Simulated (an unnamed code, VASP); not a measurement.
## ZnGeP2 in two plane-wave programs

Wanted: the spread between two codes on one cell, functional and k mesh. The cell is taken from a series of runs on this material, whose earlier steps may have relaxed, scaled, displaced or heated it; both programs get it as it stands.

Method: plane waves, with VASP 6.6.1 beside it; PBE, in the unnamed code.

## (1) The structure

The structure is tetragonal, space group I-42d (No. 122). Conventional cell: a = 5.500 Å, b = 5.500 Å, c = 10.850 Å, α = 90.00°, β = 90.00°, γ = 90.00°. P has 2 Ge at 2.36 Å and 2 Zn at 2.38 Å nearest. Nearest to Zn lie 4 P at 2.38 Å. Ge has 4 P at 2.36 Å nearest. Farther neighbours are not listed.

As a file:

```cif
data_structure
_symmetry_space_group_name_H-M 'I-42d'
_symmetry_Int_Tables_number 122
_cell_length_a 5.4997
_cell_length_b 5.4997
_cell_length_c 10.8504
_cell_angle_alpha 90.000
_cell_angle_beta 90.000
_cell_angle_gamma 90.000
_cell_volume 328.18
loop_
_atom_site_label
_atom_site_type_symbol
_atom_site_symmetry_multiplicity
_atom_site_Wyckoff_symbol
_atom_site_fract_x
_atom_site_fract_y
_atom_site_fract_z
_atom_site_occupancy
P1 P 8 d 0.25364 0.25000 0.12500 1
Zn1 Zn 4 a 0.00000 0.00000 0.00000 1
Ge1 Ge 4 b 0.50000 0.50000 0.00000 1
```

## (2) VASP: relaxation of cell and atoms, PBE, pair 1

The relaxed volume is the usual yardstick between codes: in a stiff, nearly cubic crystal its relative difference is about their pressure difference at one cell divided by the bulk modulus.

Lines of VASP's logs that name or quote its potential files are left out.

File INCAR:

```
SYSTEM = ZnGeP2
PREC = Accurate
ENCUT = 500
EDIFF = 1E-07
NELM = 120
ISMEAR = 0
SIGMA = 0.02
LREAL = .FALSE.
ALGO = Normal
GGA = PE
NBANDS = 44
LORBIT = 11
LWAVE = .FALSE.
LCHARG = .FALSE.
ISIF = 3
IBRION = 2
NSW = 80
EDIFFG = -0.005
LASPH = .TRUE.
GGA_COMPAT = .FALSE.
NELMIN = 4
EFERMI = MIDGAP
KPAR = 2
```

File POSCAR:

```
ZnGeP2
1.0
   -2.7498260000      2.7498260000      5.4252220000
    2.7498260000     -2.7498260000      5.4252220000
    2.7498260000      2.7498260000     -5.4252220000
P Zn Ge
4 2 2
Direct
    0.3749999539      0.3786400024      0.5036400485
    0.6213599976      0.1250000461      0.9963599515
    0.8749999539      0.8713599054      0.4963599515
    0.1286400024      0.6249999539      0.0036400485
    0.0000000000      0.0000000000      0.0000000000
    0.7500000000      0.2500000000      0.5000000000
    0.5000000000      0.5000000000      0.0000000000
    0.2500000000      0.7500000000      0.5000000000
```

File KPOINTS:

```
Automatic mesh
0
Gamma
6 6 6
0 0 0
```

PAW data sets: P, Zn and Ge_d (PBE family, release 64).

Command:

```bash
> mpirun -np 2 vasp_std
```

Numbers of over 12 decimals in the logs are rounded to 6 here.

Output:

```text
[banner, memory and clock lines left out]
running    2 mpi-ranks, on    1 nodes
 distrk:  each k-point on    1 cores,    2 groups
 distr:  one band on    1 cores,    1 groups

 POSCAR found type information on POSCAR P ZnGe
 POSCAR found :  3 types and       8 ions
 LDA part: xc-table for (Slater+PW92), standard interpolation
 POSCAR, INCAR and KPOINTS ok, starting setup
 FFT: planning ... GRIDC
 FFT: planning ... GRID_SOFT
 FFT: planning ... GRID
 WAVECAR not read
 entering main loop
       N       E                     dE             d eps       ncg     rms          rms(c)
DAV:   1     0.673554741136E+03    0.67355E+03   -0.32876E+04  3188   0.294E+03
DAV:   2     0.871713954150E+02   -0.58638E+03   -0.56850E+03  2640   0.801E+02
DAV:   3    -0.276607629096E+02   -0.11483E+03   -0.11250E+03  2860   0.202E+02
DAV:   4    -0.354977264630E+02   -0.78370E+01   -0.77981E+01  3300   0.586E+01
DAV:   5    -0.356829363633E+02   -0.18521E+00   -0.18497E+00  3164   0.971E+00    0.101E+01
DAV:   6    -0.345905015606E+02    0.10924E+01   -0.30658E+00  3620   0.332E+01    0.701E+00
DAV:   7    -0.345706289294E+02    0.19873E-01   -0.22581E+00  3120   0.774E+00    0.306E+00
DAV:   8    -0.345610874198E+02    0.95415E-02   -0.75692E-02  3132   0.188E+00    0.133E+00
DAV:   9    -0.345601365329E+02    0.95089E-03   -0.24762E-02  3460   0.110E+00    0.207E-01
DAV:  10    -0.345602377813E+02   -0.10125E-03   -0.25275E-03  3236   0.591E-01    0.104E-01
DAV:  11    -0.345605339287E+02   -0.29615E-03   -0.60096E-04  3032   0.198E-01    0.564E-02
DAV:  12    -0.345605980301E+02   -0.64101E-04   -0.12526E-04  3044   0.132E-01    0.109E-02
DAV:  13    -0.345606060786E+02   -0.80485E-05   -0.25716E-05  3100   0.376E-02    0.517E-03
DAV:  14    -0.345606074682E+02   -0.13895E-05   -0.32147E-06  3324   0.956E-03    0.190E-03
DAV:  15    -0.345606075985E+02   -0.13036E-06   -0.68216E-07  2588   0.718E-03    0.103E-03
DAV:  16    -0.345606076248E+02   -0.26239E-07   -0.59834E-08  1672   0.256E-03
   1 F= -.34560608E+02 E0= -.34560608E+02  d E =-.345606E+02
[...]
2 F= -.34560654E+02 E0= -.34560654E+02  d E =-.461796E-04
[...]
3 F= -.34560654E+02 E0= -.34560654E+02  d E =-.462394E-04
[...]
4 F= -.34560654E+02 E0= -.34560654E+02  d E =-.462934E-04
 curvature:  -0.03 expect dE=-0.509E-06 dE for cont linesearch -0.137E-07
 ZBRENT: accuracy reached
 trial: gam= 0.12735 g(F)=  0.510E-05 g(S)=  0.118E-04 ort = 0.617E-05 (trialstep = 0.100E+01)
 search vector abs. value=  0.198E-04
 bond charge predicted
       N       E                     dE             d eps       ncg     rms          rms(c)
DAV:   1    -0.345607000145E+02   -0.46050E-04   -0.10865E-03  3268   0.318E-01    0.488E-02
DAV:   2    -0.345606697955E+02    0.30219E-04   -0.15887E-04  3200   0.185E-01    0.249E-02
DAV:   3    -0.345606599569E+02    0.98386E-05   -0.15197E-05  3484   0.466E-02    0.112E-02
DAV:   4    -0.345606571224E+02    0.28346E-05   -0.38777E-06  3600   0.163E-02    0.274E-03
DAV:   5    -0.345606569046E+02    0.21777E-06   -0.94648E-07  2956   0.988E-03    0.147E-03
DAV:   6    -0.345606568042E+02    0.10037E-06   -0.15521E-07  1976   0.374E-03    0.636E-04
DAV:   7    -0.345606567916E+02    0.12626E-07   -0.32853E-08  1512   0.287E-03
   5 F= -.34560657E+02 E0= -.34560657E+02  d E =-.287349E-05
 trial-energy change:   -0.000003  1 .order   -0.000013   -0.000018   -0.000008
 step:   1.8313(harm=  1.8313)  dis= 0.00059  next Energy=   -34.560670 (dE=-0.162E-04)
 reached required accuracy - stopping structural energy minimisation
```

OUTCAR, selected parts (step 2):

```text
ion  position               nearest neighbor table
   1  0.375  0.379  0.504-   7 2.36   8 2.36   5 2.38   6 2.38
   2  0.621  0.125  0.996-   7 2.36   8 2.36   5 2.38   6 2.38
   3  0.875  0.871  0.496-   7 2.36   8 2.36   5 2.38   6 2.38
   4  0.129  0.625  0.004-   8 2.36   7 2.36   6 2.38   5 2.38
   5  0.000  0.000  0.000-   2 2.38   1 2.38   3 2.38   4 2.38
   6  0.750  0.250  0.500-   4 2.38   1 2.38   3 2.38   2 2.38
   7  0.500  0.500  0.000-   1 2.36   3 2.36   2 2.36   4 2.36
   8  0.250  0.750  0.500-   4 2.36   3 2.36   2 2.36   1 2.36

  LATTYP: Found a body centered tetragonal cell.
 ALAT       =     5.4996520000
 C/A-ratio  =     1.9729328328

 Subroutine GETGRP returns: Found  8 space group operations
 (whereof  4 operations were pure point group operations)

The static configuration has the point symmetry S_4 .
 The point group associated with its full space group is D_2d.

 Found     30 irreducible k-points:

   k-points           NKPTS =     30   k-points in BZ     NKDIM =     30   number of bands    NBANDS=     44

   dimension x,y,z NGX =    50 NGY =   50 NGZ =   50
   dimension x,y,z NGXF=   100 NGYF=  100 NGZF=  100

   ENCUT  =  500.0 eV  36.75 Ry    6.06 a.u.  12.17 12.17 12.17*2*pi/ulx,y,z

   NELECT =      72.0000    total number of electrons

 k-points in reciprocal lattice and weights: Automatic mesh
   0.00000000  0.00000000  0.00000000       0.005
   0.16666667  0.00000000  0.00000000       0.037
   0.33333333  0.00000000 -0.00000000       0.037
   0.50000000  0.00000000 -0.00000000       0.019
   0.16666667  0.16666667  0.00000000       0.037
   0.33333333  0.16666667 -0.00000000       0.074
   0.50000000  0.16666667 -0.00000000       0.074
  -0.33333333  0.16666667  0.00000000       0.074
  -0.16666667  0.16666667  0.00000000       0.019
[...]
-0.33333333 -0.33333333  0.33333333       0.009
   0.50000000  0.50000000  0.50000000       0.005

 average (electrostatic) potential at core
       1 -84.2619       2 -84.2619       3 -84.2619       4 -84.2619       5 -35.0294
       6 -35.0294       7 -75.3861       8 -75.3861

 E-fermi :   4.6731

 k-point     1 :       0.0000    0.0000    0.0000
  band No.  band energies     occupation
    ...
     32       1.6142      2.00000
     33       1.6142      2.00000
     34       4.0160      2.00000
     35       4.0160      2.00000
     36       4.0943      2.00000
     37       5.2879      0.00000
     38       5.5552      0.00000
     39       5.7475      0.00000
     40       7.2468      0.00000
     41       7.2468      0.00000
    ...

 k-point     2 :       0.1667    0.0000    0.0000
  band No.  band energies     occupation
    ...
     32       1.5838      2.00000
     33       1.7178      2.00000
     34       2.8795      2.00000
     35       3.6190      2.00000
     36       3.9012      2.00000
     37       5.9818      0.00000
     38       6.0401      0.00000
     39       6.2407      0.00000
     40       7.0773      0.00000
     41       7.2123      0.00000
    ...

 k-point     3 :       0.3333    0.0000   -0.0000
  band No.  band energies     occupation
    ...
     32       1.2993      2.00000
     33       1.8008      2.00000
     34       2.2956      2.00000
     35       2.8738      2.00000
     36       3.5022      2.00000
     37       6.1010      0.00000
     38       6.4409      0.00000
     39       6.9491      0.00000
     40       7.3068      0.00000
     41       7.6021      0.00000
    ...

  Total        0.0117842      0.0117842     -0.0098714      0.0000000     -0.0000000      0.0000000
  in kB        0.1151367      0.1151367     -0.0964482      0.0000000     -0.0000000      0.0000000
  external PRESSURE =       0.0446084 kB  Pullay stress =       0.0000000 kB

  energy-cutoff  :      500.00
  volume of cell :      163.98
      direct lattice vectors                 reciprocal lattice vectors
    -2.749790412  2.749790412  5.421725925     0.000000000  0.181832040  0.092221556
     2.749790412 -2.749790412  5.421725925     0.181832040  0.000000000  0.092221556
     2.749790412  2.749790412 -5.421725925     0.181832040  0.181832040  0.000000000

 POSITION                                       TOTAL-FORCE (eV/Angst)
 -----------------------------------------------------------------------------------
      1.39585      1.37490      1.35543         0.002297      0.000000      0.000000
      1.37490      4.10373     -1.35543        -0.000000     -0.002297     -0.000000
      1.35394      1.37490      6.77716        -0.002297      0.000000     -0.000000
      1.37490     -1.35394      4.06629         0.000000      0.002297      0.000000
      0.00000      0.00000      0.00000        -0.000000      0.000000      0.000000
      0.00000      2.74979      2.71086         0.000000      0.000000      0.000000
      0.00000      0.00000      5.42173        -0.000000      0.000000      0.000000
      2.74979      0.00000      2.71086        -0.000000      0.000000      0.000000
 -----------------------------------------------------------------------------------
    total drift:                                0.000014     -0.000006      0.000162

  FREE ENERGIE OF THE ION-ELECTRON SYSTEM (eV)
  ---------------------------------------------------
  free  energy   TOTEN  =       -34.5606567916 eV

  energy  without entropy=      -34.5606567916  energy(sigma->0) =      -34.56065679

 reached required accuracy - stopping structural energy minimisation

 total charge
# of ion       s       p       d       tot
------------------------------------------
    1        1.035   1.475   0.000   2.510
    2        1.035   1.475   0.000   2.510
    3        1.035   1.475   0.000   2.510
    4        1.035   1.475   0.000   2.510
    5        0.572   0.534   9.746  10.853
    6        0.572   0.534   9.746  10.853
    7        1.103   1.199  10.077  12.378
    8        1.103   1.199  10.077  12.378
--------------------------------------------------
tot          7.489   9.366  39.647  56.503

[... 3 further parts left out ...]
```

CONTCAR:

```
ZnGeP2
   1.00000000000000
    -2.7497904124958175    2.7497904124958175    5.4217259254600529
     2.7497904124958175   -2.7497904124958175    5.4217259254600529
     2.7497904124958175    2.7497904124958175   -5.4217259254600529
  P               Zn              Ge
     4     2     2
Direct
     0.3749999539000015    0.3788106457698687    0.5038106918698743
     0.6211893542301313    0.1250000460999985    0.9961893081301257
     0.8749999539000015    0.8711892620301273    0.4961893081301257
     0.1288106457698687    0.6249999539000015    0.0038106918698743
     0.0000000000000000    0.0000000000000000    0.0000000000000000
     0.7500000000000000    0.2500000000000000    0.5000000000000000
     0.5000000000000000    0.5000000000000000    0.0000000000000000
     0.2500000000000000    0.7500000000000000    0.5000000000000000
```

The run keeps the 8 symmetry operations of its start, so it cannot find a distortion of lower symmetry.

(Part 1 of 3 ends here.)

[Lines on the potential files, build, host, timing and source positions are cut from VASP's logs without a mark.]

[Logs are printed without paths, hosts, clocks, repeated set-up lines and the standing remarks that a program may print on its own settings, such as how far it seeks lower states.]

[Hosts, paths, dates, database ids (printed as entryN), source tags and the programs' standing remarks are cut or masked in the printed files.]

[VASP runs that did not converge can be left out without a line of their own.]
